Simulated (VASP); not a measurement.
# Cs2ThCl6 (P-3m1) in VASP: single point with PBE

Aim: the single point of Cs2ThCl6 with PBE.

All numbers are computed with VASP 6.6.1; they aren't measurements. Logs are shortened: lines on timing, memory, paths and dates and some standing lists are left out, and cuts for length are marked.

## 1. The cell of the first run

Symmetry: P-3m1, No. 164, trigonal system. Conventional cell: a = 7.787 Å, b = 7.787 Å, c = 6.270 Å, α = 90.00°, β = 90.00°, γ = 120.00°. Th (site symmetry -3m) has 6 Cl at 2.69 Å within 3.6 Å. Within 4.1 Å of Cl (site symmetry m) lie 1 Th at 2.69 Å and 8 Cl at 3.71 to 4.01 Å and 4 Cs at 3.83 to 3.90 Å. Within 5.0 Å of Cs (site symmetry 3m) lie 12 Cl at 3.83 to 3.90 Å and 3 Th at 4.80 Å.

## 2. Single point, PBE

Input file INCAR:

```
SYSTEM = Cs2ThCl6
PREC = Accurate ; ENCUT = 520
EDIFF = 1E-6 ; ISMEAR = -1
SIGMA = 0.1 ; LREAL = .False.
LASPH = .True. ; NELM = 100
ALGO = Fast ; ISIF = 2
LWAVE = .False. ; LCHARG = .True.
GGA = PE ; LELF = .True.
LVHAR = .True. ; NBANDS = 46
```

Input file KPOINTS:

```
regular mesh
0
Gamma
  4 4 4
  0 0 0
```

Input file POSCAR:

```
Cs2ThCl6
1.0
    7.7871186269      0.0000000000      0.0000000000
   -3.8935593135      6.7438425532      0.0000000000
    0.0000000000      0.0000000000      6.2698795310
Th Cl Cs
1 6 2
Direct
    0.0000000000      0.0000000000      0.0000000000
    0.1670624736      0.8329375264      0.2354393629
    0.1670624736      0.3341249471      0.2354393629
    0.6658750529      0.8329375264      0.2354393629
    0.8329375264      0.1670624736      0.7645606371
    0.3341249471      0.1670624736      0.7645606371
    0.8329375264      0.6658750529      0.7645606371
    0.3333333333      0.6666666667      0.7310055117
    0.6666666667      0.3333333333      0.2689944883
```

Potentials or basis: VASP PAW PBE potentials, release 64 (Th, Cl, Cs_sv).

Started as:

```bash
$ cat potpaw_PBE.64/Th/POTCAR potpaw_PBE.64/Cl/POTCAR potpaw_PBE.64/Cs_sv/POTCAR > POTCAR
$ mpirun -np 1 vasp_std > vasp.out
```

OUTCAR:

```text
SYSTEM = Cs2ThCl6
   PREC = Accurate
   ENCUT = 520
   EDIFF = 1E-6
   ISMEAR = -1
   LREAL = .False.
   LASPH = .True.
   NELM = 100
   ISIF = 2
   GGA = PE

 ion  position               nearest neighbor table
   1  0.000  0.000  0.000-   4 2.69   6 2.69   3 2.69   7 2.69   2 2.69   5 2.69
   2  0.167  0.833  0.235-   1 2.69
   3  0.167  0.334  0.235-   1 2.69
   4  0.666  0.833  0.235-   1 2.69
   5  0.833  0.167  0.765-   1 2.69
   6  0.334  0.167  0.765-   1 2.69
   7  0.833  0.666  0.765-   1 2.69
   8  0.333  0.667  0.731-
   9  0.667  0.333  0.269-

  LATTYP: Found a hexagonal cell.
 ALAT       =     7.7871186269
 C/A-ratio  =     0.8051603978

  Lattice vectors:

 A1 = (   7.7871186269,   0.0000000000,   0.0000000000)
 A2 = (  -3.8935593135,   6.7438425532,   0.0000000000)
 A3 = (   0.0000000000,   0.0000000000,   6.2698795310)

Analysis of symmetry for initial positions (statically):
=====================================================================
 Subroutine PRICEL returns:
 Original cell was already a primitive cell.

 Routine SETGRP: Setting up the symmetry group for a
 hexagonal supercell.

 Subroutine GETGRP returns: Found 12 space group operations
 (whereof 12 operations were pure point group operations)
 out of a pool of 24 trial point group operations.

The static configuration has the point symmetry D_3d.

Analysis of symmetry for dynamics (positions and initial velocities):
=====================================================================
 Subroutine PRICEL returns:
 Original cell was already a primitive cell.

 Routine SETGRP: Setting up the symmetry group for a
 hexagonal supercell.

 Subroutine GETGRP returns: Found 12 space group operations
 (whereof 12 operations were pure point group operations)
 out of a pool of 24 trial point group operations.

The dynamic configuration has the point symmetry D_3d.

 Subroutine INISYM returns: Found 12 space group operations
 (whereof 12 operations are pure point group operations),
 and found     1 'primitive' translations

----------------------------------------------------------------------------------------

                                     Primitive cell

  volume of cell :     329.2634

  direct lattice vectors                    reciprocal lattice vectors
     7.787118627  0.000000000  0.000000000     0.128417204  0.074141707  0.000000000
    -3.893559313  6.743842553  0.000000000     0.000000000  0.148283414  0.000000000
     0.000000000  0.000000000  6.269879531     0.000000000  0.000000000  0.159492698

  length of vectors
     7.787118627  7.787118627  6.269879531     0.148283414  0.148283414  0.159492698

  position of ions in fractional coordinates (direct lattice)
     0.000000000  0.000000000  0.000000000
     0.167062474  0.832937526  0.235439363
     0.167062474  0.334124947  0.235439363
     0.665875053  0.832937526  0.235439363
     0.832937526  0.167062474  0.764560637
     0.334124947  0.167062474  0.764560637
     0.832937526  0.665875053  0.764560637
     0.333333333  0.666666667  0.731005512
     0.666666667  0.333333333  0.268994488

  ion indices of the primitive-cell ions
   primitive index   ion index
                 1           1
                 2           2
                 3           3
                 4           4
                 5           5
                 6           6
                 7           7
                 8           8
                 9           9

----------------------------------------------------------------------------------------

 KPOINTS: regular mesh

Automatic generation of k-mesh.
 Grid dimensions read from file:
 generate k-points for:    4    4    4

 Generating k-lattice:

  Cartesian coordinates                     Fractional coordinates (reciprocal lattice)
     0.032104301  0.018535427  0.000000000     0.250000000  0.000000000  0.000000000
     0.000000000  0.037070854  0.000000000     0.000000000  0.250000000  0.000000000
     0.000000000  0.000000000  0.039873174     0.000000000  0.000000000  0.250000000

  Length of vectors
     0.037070854  0.037070854  0.039873174

  Shift w.r.t. Gamma in fractional coordinates (k-lattice)
     0.000000000  0.000000000  0.000000000

 Subroutine IBZKPT returns following result:
 ===========================================

 Found     13 irreducible k-points:

 Following reciprocal coordinates:
            Coordinates               Weight
  0.000000  0.000000  0.000000      1.000000
  0.250000  0.000000  0.000000      6.000000
  0.500000  0.000000  0.000000      3.000000
  0.250000  0.250000  0.000000      6.000000
  0.000000  0.000000  0.250000      2.000000
  0.250000  0.000000  0.250000      6.000000
  0.000000  0.250000  0.250000      6.000000
  0.500000  0.000000  0.250000      6.000000
  0.250000  0.250000  0.250000     12.000000
  0.000000  0.000000  0.500000      1.000000
  0.250000  0.000000  0.500000      6.000000
  0.500000  0.000000  0.500000      3.000000
  0.250000  0.250000  0.500000      6.000000
   k-points           NKPTS =     13   k-points in BZ     NKDIM =     13   number of bands    NBANDS=     46
   number of dos      NEDOS =    301   number of ions     NIONS =      9
   total plane-waves  NPLWV = 172800
   dimension x,y,z NGX =    60 NGY =   60 NGZ =   48
   dimension x,y,z NGXF=   120 NGYF=  120 NGZF=   96
   ions per type =               1   6   2
   NGX,Y,Z   is equivalent  to a cutoff of  12.81, 12.81, 12.73 a.u.
   NGXF,Y,Z  is equivalent  to a cutoff of  25.62, 25.62, 25.45 a.u.
 SYSTEM =  Cs2ThCl6
   PREC   = accura    normal or accurate (medium, high low for compatibility)
   ISTART =      0    job   : 0-new  1-cont  2-samecut
   ICHARG =      2    charge: 1-file 2-atom 10-const
   ISPIN  =      1    spin polarized calculation?
   LNONCOLLINEAR =      F non collinear calculations
   LSORBIT =      F    spin-orbit coupling
   LASPH  =      T    aspherical Exc in radial PAW
   ENCUT  =  520.0 eV  38.22 Ry    6.18 a.u.  14.48 14.48 11.66*2*pi/ulx,y,z
   NELM   =    100;   NELMIN=  2; NELMDL= -5     # of ELM steps
   EDIFF  = 0.1E-05   stopping-criterion for ELM
   LREAL  =      F    real-space projection
   EDIFFG = 0.1E-04   stopping-criterion for IOM
   NSW    =      0    number of steps for IOM
   IBRION =     -1    ionic relax: 0-MD 1-quasi-New 2-CG
   NFREE  =      0    steps in history (QN), initial steepest desc. (CG)
   ISIF   =      2    stress and relaxation
   ISYM   =      2    0-nonsym 1-usesym 2-fastsym
   POTIM  = 0.5000    time-step for ionic-motion
   TEBEG  =    0.0;   TEEND  =   0.0 temperature during run
   PSTRESS=    0.0 pullay stress
   NELECT =      72.0000    total number of electrons
   NUPDOWN=      -1.0000    fix difference up-down
   EMIN   =  10.00;   EMAX   =-10.00  energy-range for DOS
   EFERMI =   0.00;   METHOD = LEGACY
   ISMEAR =    -1;   SIGMA  =   0.10  broadening in eV -4-tet -1-fermi 0-gaus
   EFERMI_NEDOS =   21; number of points for ismear=-14 and -15
   IALGO  =     68    algorithm
   IMIX   =      4    mixing-type and parameters
     AMIX     =   0.40;   BMIX     =  1.00
     AMIX_MAG =   1.60;   BMIX_MAG =  1.00
  volume/ion in A,a.u.               =      36.58       246.89
  Fermi-wavevector in a.u.,A,eV,Ry     =   0.986290  1.863817 13.235305  0.972768
  Thomas-Fermi vector in A             =   2.117660
   LORBIT       =      0    0 simple, 1 ext, 2 COOP (PROOUT), +10 PAW based schemes
   GGA     = PE    functional components
   LHFCALC =     F    Hartree Fock is set to
   AEXX    =    0.0000 exact exchange contribution
   IVDW    =     0    specifies the selected vdW correction
   LEPSILON=     F    determine dielectric tensor
   LRPA    =     F    only Hartree local field effects (RPA)
 non-spin polarized calculation
 RMM-DIIS sequential band-by-band and
  energy-cutoff  :      520.00
  volume of cell :      329.26
 maximum number of plane-waves:      8885
 NGX is ok and might be reduce to    60
   NGX = 29   NGY = 29   NGZ = 23

 number of electron      72.0000009 magnetization

 Free energy of the ion-electron system (eV)
  ---------------------------------------------------
  ext. energy  EPLUGINS =         0.00000000
  ---------------------------------------------------
  free energy    TOTEN  =       -39.81504504 eV

  energy without entropy =      -39.81504504  energy(sigma->0) =      -39.81504504

 E-fermi :   1.3740     XC(G=0):  -7.6515

 val. band max:       -1.0034197804   @ k =   0.0000   0.0000   0.0000
 cond. band min:       3.7854863323   @ k =   0.0000   0.0000   0.5000
 fundamental gap:      4.7889061127
 Fermi energy:         1.3739737818

 k-point     1 :       0.0000    0.0000    0.0000
  band No.  band energies     occupation
      1     -38.1505      2.00000
      2     -19.9977      2.00000
      3     -19.9894      2.00000
      4     -16.6746      2.00000
      5     -16.6746      2.00000
      6     -16.5871      2.00000
[... 38 lines left out ...]
     45       4.3574      0.00000
     46       4.5449      0.00000

 k-point     2 :       0.2500    0.0000    0.0000
  band No.  band energies     occupation
      1     -38.1505      2.00000
      2     -19.9966      2.00000
      3     -19.9904      2.00000
      4     -16.6762      2.00000
      5     -16.6749      2.00000
      6     -16.5857      2.00000
[... 38 lines left out ...]
     45       4.5341      0.00000
     46       4.9978      0.00000

 k-point     3 :       0.5000    0.0000    0.0000
  band No.  band energies     occupation
      1     -38.1505      2.00000
      2     -19.9949      2.00000
      3     -19.9920      2.00000
      4     -16.6778      2.00000
      5     -16.6752      2.00000
      6     -16.5843      2.00000
[... 479 lines left out ...]
     45       4.7602      0.00000
     46       6.2341      0.00000

 k-point    13 :       0.2500    0.2500    0.5000
  band No.  band energies     occupation
      1     -38.1505      2.00000
      2     -19.9929      2.00000
      3     -19.9923      2.00000
      4     -16.6741      2.00000
      5     -16.6723      2.00000
      6     -16.5946      2.00000
[... 38 lines left out ...]
     45       4.5714      0.00000
     46       4.7796      0.00000

------------------------ aborting loop because EDIFF is reached ----------------------------------------

  FORCE on cell =-STRESS in cart. coord.  units (eV):
  Direction    XX          YY          ZZ          XY          YZ          ZX
  --------------------------------------------------------------------------------------
  -------------------------------------------------------------------------------------
  Total       -0.0739387     -0.0739387     -0.0414542      0.0000000     -0.0000000     -0.0000000
  in kB       -0.3597814     -0.3597814     -0.2017137      0.0000000     -0.0000000     -0.0000000
  external PRESSURE =      -0.3070922 kB  Pullay stress =       0.0000000 kB

 VOLUME and BASIS-vectors are now :
 -----------------------------------------------------------------------------
  energy-cutoff  :      520.00
  volume of cell :      329.26
      direct lattice vectors                 reciprocal lattice vectors
     7.787118627  0.000000000  0.000000000     0.128417204  0.074141707  0.000000000
    -3.893559313  6.743842553  0.000000000     0.000000000  0.148283414  0.000000000
     0.000000000  0.000000000  6.269879531     0.000000000  0.000000000  0.159492698

 POSITION                                       TOTAL-FORCE (eV/Angst)
 -----------------------------------------------------------------------------------
      0.00000      0.00000      0.00000         0.000000     -0.000000      0.000000
     -1.94216      5.61720      1.47618         0.000414     -0.000239      0.001265
      0.00000      2.25329      1.47618        -0.000000      0.000478      0.001265
      1.94216      5.61720      1.47618        -0.000414     -0.000239      0.001265
      5.83572      1.12664      4.79370        -0.000414      0.000239     -0.001265
      1.95140      1.12664      4.79370         0.000414      0.000239     -0.001265
      3.89356      4.49056      4.79370         0.000000     -0.000478     -0.001265
     -0.00000      4.49590      4.58332         0.000000     -0.000000      0.000739
      3.89356      2.24795      1.68656         0.000000     -0.000000     -0.000739
 -----------------------------------------------------------------------------------
    total drift:                                0.000000     -0.000000      0.000000

  FREE ENERGIE OF THE ION-ELECTRON SYSTEM (eV)
  ---------------------------------------------------
  free  energy   TOTEN  =       -39.8150450410 eV

  energy  without entropy=      -39.8150450405  energy(sigma->0) =      -39.81504504
```

It took 8.5 min on 1 thread of Intel Xeon Platinum 8259CL at 2.50GHz (Skylake/Cascade Lake), shared host; peak memory 0.53 GiB.

Results:

| Quantity | Value |
| --- | --- |
| Free energy | -39.8150 eV |
| Pressure | 0.0 GPa |
| Band gap on the k mesh | 4.79 eV (least direct gap 4.82 eV) |

Caveat: spin-orbit coupling is left out, which moves the levels of the heavy elements. A k mesh can miss the band edges.
